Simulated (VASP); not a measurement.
# TiOs (Pm-3m) in VASP: further runs, part 2 of 3

VASP 6.6.1. The steps go on from the part before.

### 4 Relaxation of the atoms, r2SCAN

This run uses another cell than the first one, of 13.74 Å³/atom.

Contents of POSCAR:

```
TiOs
1.0
    3.0175409600      0.0000000000      0.0000000000
    0.0000000000      3.0175409600      0.0000000000
    0.0000000000      0.0000000000      3.0175409600
Ti Os
1 1
Direct
    0.5000000000      0.5000000000      0.5000000000
    0.0000000000      0.0000000000      0.0000000000
```

Contents of INCAR.step1:

```
PREC     = Accurate       # precision mode
ENCUT    = 520            # plane-wave cutoff, eV
ISMEAR   = -1             # smearing method
SIGMA    = 0.1            # smearing width, eV
LREAL    = F              # projectors in reciprocal space
LASPH    = T              # aspherical terms in the spheres
NELM     = 80             # most SCF steps
GGA      = PE             # functional
ALGO     = Normal         # electronic algorithm
EDIFF    = 1E-4           # SCF threshold, eV
LWAVE    = T              # write WAVECAR
LCHARG   = F              # write CHGCAR
```

Contents of INCAR.step2:

```
PREC     = Accurate       # precision mode
ENCUT    = 520            # plane-wave cutoff, eV
EDIFF    = 1E-7           # SCF threshold, eV
ISMEAR   = -1             # smearing method
SIGMA    = 0.1            # smearing width, eV
LREAL    = F              # projectors in reciprocal space
LASPH    = T              # aspherical terms in the spheres
NELM     = 80             # most SCF steps
ALGO     = Normal         # electronic algorithm
ISIF     = 2              # what is computed and relaxed
LWAVE    = F              # write WAVECAR
LCHARG   = F              # write CHGCAR
METAGGA  = R2SCAN         # meta-GGA
LMIXTAU  = T            
IBRION   = 2              # ionic algorithm
NSW      = 50             # ionic steps
EDIFFG   = -0.01          # ionic threshold
ISTART   = 1
```

Contents of KPOINTS:

```
Automatic mesh
0
Gamma
  11 11 11
```

Potentials or basis: VASP PAW PBE potentials, release 64 (Ti_sv, Os).

Launch:

```console
cat potpaw_PBE.64/Ti_sv/POTCAR potpaw_PBE.64/Os/POTCAR > POTCAR
cp INCAR.step1 INCAR
mpirun -np 1 vasp_std > vasp.out
cp INCAR.step2 INCAR
mpirun -np 1 vasp_std > vasp.out
```

OUTCAR:

```text
PREC = Accurate
   ENCUT = 520
   EDIFF = 1E-7
   ISMEAR = -1
   LREAL = F
   LASPH = T
   NELM = 80
   ISIF = 2
   METAGGA = R2SCAN
   IBRION = 2
   NSW = 50
   EDIFFG = -0.01
   ISTART = 1

 ion  position               nearest neighbor table
   1  0.500  0.500  0.500-   2 2.61   2 2.61   2 2.61   2 2.61   2 2.61   2 2.61   2 2.61   2 2.61

   2  0.000  0.000  0.000-   1 2.61   1 2.61   1 2.61   1 2.61   1 2.61   1 2.61   1 2.61   1 2.61
[... 603 lines left out ...]

  FORCE on cell =-STRESS in cart. coord.  units (eV):
  Direction    XX          YY          ZZ          XY          YZ          ZX
  --------------------------------------------------------------------------------------
  -------------------------------------------------------------------------------------
  Total        3.4049412      3.4049412      3.4049412      0.0000000      0.0000000     -0.0000000
  in kB      198.5457862    198.5457862    198.5457862      0.0000000      0.0000000     -0.0000000
  external PRESSURE =     198.5457862 kB  Pullay stress =       0.0000000 kB

 VOLUME and BASIS-vectors are now :
 -----------------------------------------------------------------------------
  energy-cutoff  :      520.00
  volume of cell :       27.48
      direct lattice vectors                 reciprocal lattice vectors
     3.017540960  0.000000000  0.000000000     0.331395667  0.000000000  0.000000000
     0.000000000  3.017540960  0.000000000     0.000000000  0.331395667  0.000000000
     0.000000000  0.000000000  3.017540960     0.000000000  0.000000000  0.331395667

 POSITION                                       TOTAL-FORCE (eV/Angst)
 -----------------------------------------------------------------------------------
      1.50877      1.50877      1.50877         0.000000      0.000000      0.000000
      0.00000      0.00000      0.00000         0.000000      0.000000      0.000000
 -----------------------------------------------------------------------------------
    total drift:                                0.000000      0.000000     -0.000000

  FREE ENERGIE OF THE ION-ELECTRON SYSTEM (eV)
  ---------------------------------------------------
  free  energy   TOTEN  =       -67.5147341722 eV

  energy  without entropy=      -67.5017376410  energy(sigma->0) =      -67.50823591

 reached required accuracy - stopping structural energy minimisation
```

Run time: 48 s. Hardware: 1 thread of Intel Xeon Platinum 8488C (Sapphire Rapids), shared host; peak memory 0.16 GiB.

What came out:

```yaml
Free_energy: -67.5147 eV
Pressure_after_relaxing: 19.9 GPa
Band_gap_on_the_k_mesh: zero (bands 10 and 11 overlap by 0.83 eV)
```

Final structure:
```yaml
crystal:
  lattice:
    - [3.01754, 0.00000, 0.00000]
    - [0.00000, 3.01754, 0.00000]
    - [0.00000, 0.00000, 3.01754]
  atoms:
    - { symbol: Ti, position: [0.50000, 0.50000, 0.50000] }
    - { symbol: Os, position: [0.00000, 0.00000, 0.00000] }
```

Caveat: the relaxation stopped at its first step, so nothing moved; the PAW data sets were made with another functional, which shifts forces and pressure a little; spin-orbit coupling is left out, which moves the levels of the heavy elements.

### 5 Relaxation of the atoms, r2SCAN

This run uses another cell than the first one, of 14.03 Å³/atom.

Contents of POSCAR:

```
TiOs
1.0
    3.0387919400      0.0000000000      0.0000000000
    0.0000000000      3.0387919400      0.0000000000
    0.0000000000      0.0000000000      3.0387919400
Ti Os
1 1
Direct
    0.5000000000      0.5000000000      0.5000000000
    0.0000000000      0.0000000000      0.0000000000
```

Contents of INCAR.step1:

```
SYSTEM = TiOs
  PREC = Accurate
  ENCUT = 520
  ISMEAR = -1
  SIGMA = 0.1
  LREAL = .FALSE.
  LASPH = .TRUE.
  NELM = 60
  GGA = PE
  ALGO = Normal
  EDIFF = 1E-4
  LWAVE = .TRUE.
  LCHARG = .FALSE.
```

Contents of INCAR.step2:

```
SYSTEM = TiOs
  PREC = Accurate
  ENCUT = 520
  EDIFF = 1E-7
  ISMEAR = -1
  SIGMA = 0.1
  LREAL = .FALSE.
  LASPH = .TRUE.
  NELM = 60
  ALGO = Normal
  ISIF = 2
  LWAVE = .FALSE.
  LCHARG = .FALSE.
  METAGGA = R2SCAN
  LMIXTAU = .TRUE.
  IBRION = 2
  NSW = 50
  EDIFFG = -0.01
  ISTART = 1
```

Contents of KPOINTS:

```
regular mesh
0
G
  11 11 11
  0 0 0
```

Potentials or basis: VASP PAW PBE potentials, release 64 (Ti_sv, Os).

Launch:

```console
cat potpaw_PBE.64/Ti_sv/POTCAR potpaw_PBE.64/Os/POTCAR > POTCAR
cp INCAR.step1 INCAR
mpirun -np 1 vasp_std > vasp.out
cp INCAR.step2 INCAR
mpirun -np 1 vasp_std > vasp.out
```

OUTCAR:

```text
SYSTEM = TiOs
   PREC = Accurate
   ENCUT = 520
   EDIFF = 1E-7
   ISMEAR = -1
   LREAL = .FALSE.
   LASPH = .TRUE.
   NELM = 60
   ISIF = 2
   METAGGA = R2SCAN
   IBRION = 2
   NSW = 50
   EDIFFG = -0.01
   ISTART = 1

 ion  position               nearest neighbor table
   1  0.500  0.500  0.500-   2 2.63   2 2.63   2 2.63   2 2.63   2 2.63   2 2.63   2 2.63   2 2.63

   2  0.000  0.000  0.000-   1 2.63   1 2.63   1 2.63   1 2.63   1 2.63   1 2.63   1 2.63   1 2.63

  LATTYP: Found a simple cubic cell.
 ALAT       =     3.0387919400

  Lattice vectors:

 A1 = (   3.0387919400,   0.0000000000,   0.0000000000)
 A2 = (   0.0000000000,   3.0387919400,   0.0000000000)
 A3 = (   0.0000000000,   0.0000000000,   3.0387919400)

Analysis of symmetry for initial positions (statically):
=====================================================================
 Subroutine PRICEL returns:
 Original cell was already a primitive cell.

 Routine SETGRP: Setting up the symmetry group for a
 simple cubic supercell.

 Subroutine GETGRP returns: Found 48 space group operations
 (whereof 48 operations were pure point group operations)
 out of a pool of 48 trial point group operations.

The static configuration has the point symmetry O_h .

Analysis of symmetry for dynamics (positions and initial velocities):
=====================================================================
 Subroutine PRICEL returns:
 Original cell was already a primitive cell.

 Routine SETGRP: Setting up the symmetry group for a
 simple cubic supercell.

 Subroutine GETGRP returns: Found 48 space group operations
 (whereof 48 operations were pure point group operations)
 out of a pool of 48 trial point group operations.

The dynamic configuration has the point symmetry O_h .

 Subroutine INISYM returns: Found 48 space group operations
 (whereof 48 operations are pure point group operations),
 and found     1 'primitive' translations

[... 120 lines left out ...]
   LHFCALC =     F    Hartree Fock is set to
   AEXX    =    0.0000 exact exchange contribution
   IVDW    =     0    specifies the selected vdW correction
   LEPSILON=     F    determine dielectric tensor
   LRPA    =     F    only Hartree local field effects (RPA)
 conjugate gradient relaxation of ions
 non-spin polarized calculation
  energy-cutoff  :      520.00
  volume of cell :       28.06
 maximum number of plane-waves:       765
 NGX is ok and might be reduce to    24
   NGX = 11   NGY = 11   NGZ = 11

 number of electron      20.0000005 magnetization

 Free energy of the ion-electron system (eV)
  ---------------------------------------------------
  ext. energy  EPLUGINS =         0.00000000
  ---------------------------------------------------
  free energy    TOTEN  =       -67.57464772 eV

  energy without entropy =      -67.56149283  energy(sigma->0) =      -67.56807028

 E-fermi :   9.9228     XC(G=0): -14.4895

 val. band max:        9.9133365107   @ k =   0.4545   0.0909   0.0909
 cond. band min:      10.0334974405   @ k =   0.3636   0.0909   0.0000
 fundamental gap:      0.1201609299
 Fermi energy:         9.9227973226

 k-point     1 :       0.0000    0.0000    0.0000
  band No.  band energies     occupation
      1     -49.4172      2.00000
      2     -24.5090      2.00000
      3     -24.5090      2.00000
      4     -24.5090      2.00000
      5       0.6880      2.00000
      6       4.1076      2.00000
      7       4.1076      2.00000
      8       8.3808      2.00000
      9       8.3808      2.00000
     10       8.3808      2.00000
     11      12.0745      0.00000
     12      12.0745      0.00000
     13      13.9013      0.00000
     14      13.9013      0.00000
[... 377 lines left out ...]
      1     -49.3941      2.00000
      2     -24.6739      2.00000
      3     -24.5248      2.00000
      4     -24.5246      2.00000
      5       2.5715      2.00000
      6       5.1101      2.00000
      7       5.4562      2.00000
      8       7.7524      2.00000
      9       7.7658      2.00000
     10       8.8631      1.99995
     11      10.9157      0.00010
     12      11.2223      0.00000
     13      11.8018      0.00000
     14      12.4309      0.00000

 [... further k-points ...]
[... 5 lines left out ...]
  --------------------------------------------------------------------------------------
  -------------------------------------------------------------------------------------
  Total        2.2521692      2.2521692      2.2521692     -0.0000000     -0.0000000     -0.0000000
  in kB      128.5904468    128.5904468    128.5904468     -0.0000000     -0.0000000     -0.0000000
  external PRESSURE =     128.5904468 kB  Pullay stress =       0.0000000 kB

 VOLUME and BASIS-vectors are now :
 -----------------------------------------------------------------------------
  energy-cutoff  :      520.00
  volume of cell :       28.06
      direct lattice vectors                 reciprocal lattice vectors
     3.038791940  0.000000000  0.000000000     0.329078140  0.000000000  0.000000000
     0.000000000  3.038791940  0.000000000     0.000000000  0.329078140  0.000000000
     0.000000000  0.000000000  3.038791940     0.000000000  0.000000000  0.329078140

 POSITION                                       TOTAL-FORCE (eV/Angst)
 -----------------------------------------------------------------------------------
      1.51940      1.51940      1.51940         0.000000      0.000000      0.000000
      0.00000      0.00000      0.00000         0.000000      0.000000      0.000000
 -----------------------------------------------------------------------------------
    total drift:                                0.000000      0.000000     -0.000000

  FREE ENERGIE OF THE ION-ELECTRON SYSTEM (eV)
  ---------------------------------------------------
  free  energy   TOTEN  =       -67.5746477189 eV

  energy  without entropy=      -67.5614928332  energy(sigma->0) =      -67.56807028

 reached required accuracy - stopping structural energy minimisation
```

OUTCAR.step1:

```text
SYSTEM = TiOs
   PREC = Accurate
   ENCUT = 520
   ISMEAR = -1
   LREAL = .FALSE.
   LASPH = .TRUE.
[... 630 lines left out ...]
      1.51940      1.51940      1.51940         0.000000      0.000000      0.000000
      0.00000      0.00000      0.00000         0.000000      0.000000      0.000000
 -----------------------------------------------------------------------------------
    total drift:                                0.000000      0.000000     -0.000000

  FREE ENERGIE OF THE ION-ELECTRON SYSTEM (eV)
  ---------------------------------------------------
  free  energy   TOTEN  =       -20.4562179534 eV

  energy  without entropy=      -20.4415383482  energy(sigma->0) =      -20.44887815
```

Run time: 67 s. Hardware: 1 thread of Intel Xeon Platinum 8488C (Sapphire Rapids), shared host; peak memory 0.16 GiB.

What came out:

```yaml
Free_energy: -67.5746 eV
Pressure_after_relaxing: 12.9 GPa
Band_gap_on_the_k_mesh: zero (bands 10 and 11 overlap by 0.74 eV)
```

Final structure:
```cif
data_structure
_symmetry_space_group_name_H-M 'P 1'
_symmetry_Int_Tables_number 1
_cell_length_a 3.0388
_cell_length_b 3.0388
_cell_length_c 3.0388
_cell_angle_alpha 90.000
_cell_angle_beta 90.000
_cell_angle_gamma 90.000
_cell_volume 28.06
loop_
_atom_site_label
_atom_site_type_symbol
_atom_site_fract_x
_atom_site_fract_y
_atom_site_fract_z
_atom_site_occupancy
Ti1 Ti 0.50000 0.50000 0.50000 1
Os1 Os 0.00000 0.00000 0.00000 1
```

Levels at points of the mesh, in eV from the Fermi level:
```csv
k point,band 7,band 8,band 9,band 10,band 11,band 12,band 13,band 14
"(0.00, 0.00, 0.00)",-5.82,-1.54,-1.54,-1.54,2.15,2.15,3.98,3.98
```

Caveat: the relaxation stopped at its first step, so nothing moved; the PAW data sets were made with another functional, which shifts forces and pressure a little; spin-orbit coupling is left out, which moves the levels of the heavy elements.

[end of part 2 of 3]

The gap in the log of VASP goes by the Fermi energy; the results here count the filled bands.